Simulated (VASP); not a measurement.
# CsAl3 (I4/mmm) in VASP: single point with PBE

Aim: the single point of CsAl3 with PBE.

All numbers are computed with VASP 6.6.1; they aren't measurements. Logs are shortened: lines on timing, memory, paths and dates and some standing lists are left out, and cuts for length are marked.

### Step 1. The cell of the first run

It takes space group I4/mmm (No. 139, tetragonal). The conventional cell has a = 4.579 Å, b = 4.579 Å, c = 9.390 Å, α = 90.00°, β = 90.00°, γ = 90.00°. Within 4.3 Å of Cs (site symmetry 4/mmm) lie 12 Al at 3.24 to 3.28 Å. Within 4.3 Å of Al (site symmetry -4m2) lie 8 Al at 3.24 to 3.28 Å and 4 Cs at 3.28 Å. Within 4.3 Å of Al (site symmetry 4/mmm) lie 4 Cs at 3.24 Å and 8 Al at 3.28 Å.

### Step 2. Single point, PBE (Li replaced by Cs, lengths x 1.142, strained)

The input, INCAR:

```
ALGO = Normal
EDIFF = 1E-6
ENCUT = 520
GGA = PE
ISIF = 2
ISMEAR = 0
LASPH = True
LCHARG = False
LREAL = False
LWAVE = False
NBANDS = 17
NELM = 100
PREC = Accurate
SIGMA = 0.1
```

The input, KPOINTS:

```
k-points
0
Gamma
  14 14 14
```

The input, POSCAR:

```
CsAl3
1.0
   -2.2895442446      2.2895442446      4.6947795576
    2.2895442446     -2.2895442446      4.6947795576
    2.2895442446      2.2895442446     -4.6947795576
Cs Al
1 3
Direct
    0.0000000000      0.0000000000      0.0000000000
    0.7500000000      0.2500000000      0.5000000000
    0.2500000000      0.7500000000      0.5000000000
    0.5000000000      0.5000000000      0.0000000000
```

Potentials or basis: VASP PAW PBE potentials, release 64 (Cs_sv, Al).

On the command line:

```sh
$ cat potpaw_PBE.64/Cs_sv/POTCAR potpaw_PBE.64/Al/POTCAR > POTCAR
$ mpirun -np 1 vasp_std > vasp.out
```

OUTCAR:

```text
EDIFF = 1E-6
   ENCUT = 520
   GGA = PE
   ISIF = 2
   ISMEAR = 0
   LASPH = True
   LREAL = False
   NELM = 100
   PREC = Accurate

 ion  position               nearest neighbor table
   1  0.000  0.000  0.000-   4 3.24   4 3.24   4 3.24   4 3.24
   2  0.750  0.250  0.500-   3 3.24   3 3.24   3 3.24   3 3.24   4 3.28   4 3.28   4 3.28   4 3.28

   3  0.250  0.750  0.500-   2 3.24   2 3.24   2 3.24   2 3.24   4 3.28   4 3.28   4 3.28   4 3.28

   4  0.500  0.500  0.000-   1 3.24   1 3.24   1 3.24   1 3.24   3 3.28   2 3.28   3 3.28   2 3.28
                             3 3.28   3 3.28   2 3.28   2 3.28

  LATTYP: Found a body centered tetragonal cell.
 ALAT       =     4.5790884892
 C/A-ratio  =     2.0505301737

  Lattice vectors:

 A1 = (  -2.2895442446,   2.2895442446,   4.6947795576)
 A2 = (   2.2895442446,  -2.2895442446,   4.6947795576)
 A3 = (   2.2895442446,   2.2895442446,  -4.6947795576)

Analysis of symmetry for initial positions (statically):
=====================================================================
 Subroutine PRICEL returns:
 Original cell was already a primitive cell.

 Routine SETGRP: Setting up the symmetry group for a
 body centered tetragonal supercell.

 Subroutine GETGRP returns: Found 16 space group operations
 (whereof 16 operations were pure point group operations)
 out of a pool of 16 trial point group operations.

The static configuration has the point symmetry D_4h.

Analysis of symmetry for dynamics (positions and initial velocities):
=====================================================================
 Subroutine PRICEL returns:
 Original cell was already a primitive cell.

 Routine SETGRP: Setting up the symmetry group for a
 body centered tetragonal supercell.

 Subroutine GETGRP returns: Found 16 space group operations
 (whereof 16 operations were pure point group operations)
 out of a pool of 16 trial point group operations.

The dynamic configuration has the point symmetry D_4h.

 Subroutine INISYM returns: Found 16 space group operations
 (whereof 16 operations are pure point group operations),
 and found     1 'primitive' translations

----------------------------------------------------------------------------------------

                                     Primitive cell

  volume of cell :      98.4404

  direct lattice vectors                    reciprocal lattice vectors
    -2.289544245  2.289544245  4.694779558     0.000000000  0.218384074  0.106501273
     2.289544245 -2.289544245  4.694779558     0.218384074  0.000000000  0.106501273
     2.289544245  2.289544245 -4.694779558     0.218384074  0.218384074  0.000000000

  length of vectors
     5.703067665  5.703067665  5.703067665     0.242969391  0.242969391  0.308841719

  position of ions in fractional coordinates (direct lattice)
     0.000000000  0.000000000  0.000000000
     0.750000000  0.250000000  0.500000000
     0.250000000  0.750000000  0.500000000
     0.500000000  0.500000000  0.000000000

  ion indices of the primitive-cell ions
   primitive index   ion index
                 1           1
                 2           2
                 3           3
                 4           4

----------------------------------------------------------------------------------------

 KPOINTS: k-points

Automatic generation of k-mesh.
 Grid dimensions read from file:
 generate k-points for:   14   14   14

 Generating k-lattice:

  Cartesian coordinates                     Fractional coordinates (reciprocal lattice)
     0.000000000  0.015598862  0.007607234     0.071428571  0.000000000  0.000000000
     0.015598862  0.000000000  0.007607234     0.000000000  0.071428571  0.000000000
     0.015598862  0.015598862  0.000000000     0.000000000  0.000000000  0.071428571

  Length of vectors
     0.017354957  0.017354957  0.022060123

  Shift w.r.t. Gamma in fractional coordinates (k-lattice)
     0.000000000  0.000000000  0.000000000

 Subroutine IBZKPT returns following result:
 ===========================================

 Found    244 irreducible k-points:

 Following reciprocal coordinates:
            Coordinates               Weight
  0.000000  0.000000  0.000000      1.000000
  0.071429  0.000000 -0.000000      8.000000
  0.142857  0.000000 -0.000000      8.000000
  0.214286  0.000000  0.000000      8.000000
  0.285714  0.000000 -0.000000      8.000000
  0.357143  0.000000  0.000000      8.000000
[... 16 lines left out ...]
  0.214286  0.142857  0.000000     16.000000
  0.285714  0.142857 -0.000000     16.000000
 [... further k-points ...]
   k-points           NKPTS =    244   k-points in BZ     NKDIM =    244   number of bands    NBANDS=     17
   number of dos      NEDOS =    301   number of ions     NIONS =      4
   total plane-waves  NPLWV =  74088
   dimension x,y,z NGX =    42 NGY =   42 NGZ =   42
   dimension x,y,z NGXF=    84 NGYF=   84 NGZF=   84
   ions per type =               1   3
   NGX,Y,Z   is equivalent  to a cutoff of  12.24, 12.24, 12.24 a.u.
   NGXF,Y,Z  is equivalent  to a cutoff of  24.49, 24.49, 24.49 a.u.
 SYSTEM =  unknown system
   PREC   = accura    normal or accurate (medium, high low for compatibility)
   ISTART =      0    job   : 0-new  1-cont  2-samecut
   ICHARG =      2    charge: 1-file 2-atom 10-const
   ISPIN  =      1    spin polarized calculation?
   LNONCOLLINEAR =      F non collinear calculations
   LSORBIT =      F    spin-orbit coupling
   LASPH  =      T    aspherical Exc in radial PAW
   ENCUT  =  520.0 eV  38.22 Ry    6.18 a.u.  10.60 10.60 10.60*2*pi/ulx,y,z
   NELM   =    100;   NELMIN=  2; NELMDL= -5     # of ELM steps
   EDIFF  = 0.1E-05   stopping-criterion for ELM
   LREAL  =      F    real-space projection
   EDIFFG = 0.1E-04   stopping-criterion for IOM
   NSW    =      0    number of steps for IOM
   IBRION =     -1    ionic relax: 0-MD 1-quasi-New 2-CG
   NFREE  =      0    steps in history (QN), initial steepest desc. (CG)
   ISIF   =      2    stress and relaxation
   ISYM   =      2    0-nonsym 1-usesym 2-fastsym
   POTIM  = 0.5000    time-step for ionic-motion
   TEBEG  =    0.0;   TEEND  =   0.0 temperature during run
   PSTRESS=    0.0 pullay stress
   NELECT =      18.0000    total number of electrons
   NUPDOWN=      -1.0000    fix difference up-down
   EMIN   =  10.00;   EMAX   =-10.00  energy-range for DOS
   EFERMI =   0.00;   METHOD = LEGACY
   ISMEAR =     0;   SIGMA  =   0.10  broadening in eV -4-tet -1-fermi 0-gaus
   EFERMI_NEDOS =   21; number of points for ismear=-14 and -15
   IALGO  =     38    algorithm
   IMIX   =      4    mixing-type and parameters
     AMIX     =   0.40;   BMIX     =  1.00
     AMIX_MAG =   1.60;   BMIX_MAG =  1.00
  volume/ion in A,a.u.               =      24.61       166.08
  Fermi-wavevector in a.u.,A,eV,Ry     =   0.929197  1.755928 11.747372  0.863407
  Thomas-Fermi vector in A             =   2.055454
   LORBIT       =      0    0 simple, 1 ext, 2 COOP (PROOUT), +10 PAW based schemes
   GGA     = PE    functional components
   LHFCALC =     F    Hartree Fock is set to
   AEXX    =    0.0000 exact exchange contribution
   IVDW    =     0    specifies the selected vdW correction
   LEPSILON=     F    determine dielectric tensor
   LRPA    =     F    only Hartree local field effects (RPA)
 non-spin polarized calculation
 Gauss-broadening in eV      SIGMA  =   0.10
  energy-cutoff  :      520.00
  volume of cell :       98.44
 maximum number of plane-waves:      2677
   NGX = 21   NGY = 21   NGZ = 21

 number of electron      17.9999999 magnetization

 Free energy of the ion-electron system (eV)
  ---------------------------------------------------
  ext. energy  EPLUGINS =         0.00000000
  ---------------------------------------------------
  free energy    TOTEN  =        -8.69665712 eV

  energy without entropy =       -8.68396409  energy(sigma->0) =       -8.69031060

 E-fermi :   5.0481     XC(G=0):  -9.4443

 val. band max:        5.0465468517   @ k =  -0.3571  -0.4286   0.1429
 cond. band min:       5.0486951910   @ k =  -0.3571   0.3571   0.0000
 fundamental gap:      0.0021483393
 Fermi energy:         5.0480671587

 k-point     1 :       0.0000    0.0000    0.0000
  band No.  band energies     occupation
      1     -16.9489      2.00000
      2      -4.2856      2.00000
      3      -3.9636      2.00000
      4      -3.9636      2.00000
      5      -2.4731      2.00000
      6       2.6775      2.00000
[... 9 lines left out ...]
     16       9.7191      0.00000
     17      11.8442      0.00000

 k-point     2 :       0.0714    0.0000   -0.0000
  band No.  band energies     occupation
      1     -16.9466      2.00000
      2      -4.3030      2.00000
      3      -4.0514      2.00000
      4      -3.9604      2.00000
      5      -2.3406      2.00000
      6       2.6267      2.00000
[... 9 lines left out ...]
     16       9.9682      0.00000
     17      11.5677      0.00000

 k-point     3 :       0.1429    0.0000   -0.0000
  band No.  band energies     occupation
      1     -16.9401      2.00000
      2      -4.3858      2.00000
      3      -4.2085      2.00000
      4      -3.9511      2.00000
      5      -2.0183      2.00000
      6       2.2760      2.00000
[... 9 lines left out ...]
     16      10.3919      0.00000
     17      11.0255      0.00000

 k-point     4 :       0.2143    0.0000    0.0000
  band No.  band energies     occupation
      1     -16.9307      2.00000
      2      -4.5789      2.00000
      3      -4.2863      2.00000
      4      -3.9375      2.00000
      5      -1.6114      2.00000
      6       1.7246      2.00000
[... 9 lines left out ...]
     16      10.4743      0.00000
     17      11.0581      0.00000
[... 343 lines left out ...]
      1     -16.9305      2.00000
      2      -4.5468      2.00000
      3      -4.2041      2.00000
      4      -4.1137      2.00000
      5      -1.5297      2.00000
      6       1.9559      2.00000
[... 9 lines left out ...]
     16       9.9065      0.00000
     17      10.9168      0.00000

 k-point    23 :       0.2143    0.1429    0.0000
  band No.  band energies     occupation
      1     -16.9212      2.00000
      2      -4.6573      2.00000
      3      -4.2919      2.00000
      4      -4.1320      2.00000
      5      -1.1527      2.00000
      6       1.6113      2.00000
[... 9 lines left out ...]
     16       9.9075      0.00000
     17      10.6087      0.00000

 k-point    24 :       0.2857    0.1429   -0.0000
  band No.  band energies     occupation
      1     -16.9113      2.00000
      2      -4.7876      2.00000
      3      -4.3623      2.00000
      4      -4.1165      2.00000
      5      -0.7780      2.00000
      6       1.2363      2.00000
[... 9 lines left out ...]
     16      10.1582      0.00000
     17      10.4636      0.00000

 [... further k-points ...]
[... 5 lines left out ...]
  --------------------------------------------------------------------------------------
  -------------------------------------------------------------------------------------
  Total        3.9103034      3.9103034     -0.4590245      0.0000000      0.0000000     -0.0000000
  in kB       63.6425782     63.6425782     -7.4709040      0.0000000      0.0000000     -0.0000000
  external PRESSURE =      39.9380841 kB  Pullay stress =       0.0000000 kB

 VOLUME and BASIS-vectors are now :
 -----------------------------------------------------------------------------
  energy-cutoff  :      520.00
  volume of cell :       98.44
      direct lattice vectors                 reciprocal lattice vectors
    -2.289544245  2.289544245  4.694779558     0.000000000  0.218384074  0.106501273
     2.289544245 -2.289544245  4.694779558     0.218384074  0.000000000  0.106501273
     2.289544245  2.289544245 -4.694779558     0.218384074  0.218384074  0.000000000

 POSITION                                       TOTAL-FORCE (eV/Angst)
 -----------------------------------------------------------------------------------
      0.00000      0.00000      0.00000         0.000000      0.000000     -0.000000
      0.00000      2.28954      2.34739        -0.000000     -0.000000      0.000000
      2.28954      0.00000      2.34739        -0.000000     -0.000000      0.000000
      0.00000      0.00000      4.69478         0.000000      0.000000     -0.000000
 -----------------------------------------------------------------------------------
    total drift:                               -0.000000     -0.000000      0.000000

  FREE ENERGIE OF THE ION-ELECTRON SYSTEM (eV)
  ---------------------------------------------------
  free  energy   TOTEN  =        -8.6966571169 eV

  energy  without entropy=       -8.6839640871  energy(sigma->0) =       -8.69031060
```

It took 7.3 min on 1 thread of Intel Xeon Platinum 8259CL at 2.50GHz (Skylake/Cascade Lake), shared host; peak memory 0.52 GiB.

What came out:

```yaml
Free_energy: -8.6967 eV
Pressure: 4.0 GPa
Band_gap_on_the_k_mesh: zero (band 9 reaches 6.13 eV, above the bottom of band 10 at 4.00 eV)
```

Stress tensor (GPa, compression positive):
```
 6.36  0.00  0.00
 0.00  6.36  0.00
 0.00  0.00 -0.75
```

Levels at points of the mesh, in eV from the Fermi level:
```
           k point  band 5  band 6  band 7  band 8  band 9  band 10  band 11  band 12  band 13  band 14
(0.00, 0.00, 0.00)   -7.52   -2.37   -1.11   -1.09   -1.05    -1.05    -0.56     1.88     1.88     3.53
(0.50, 0.00, 0.00)   -5.52   -4.29   -2.05   -1.99   -0.72     1.38     1.46     1.94     2.48     2.72
(0.50, 0.50, 0.00)   -5.21   -4.52   -3.19   -2.18   -0.72     0.03     0.45     3.17     4.19     5.63
(0.50, 0.50, 0.50)   -5.42   -4.79   -2.49   -0.22   -0.22     1.76     3.21     3.21     3.30     3.95
```

Caveat: the cell differs from its parent crystal (Li replaced by Cs, lengths x 1.142, strained); spin-orbit coupling is left out, which moves the levels of the heavy elements.
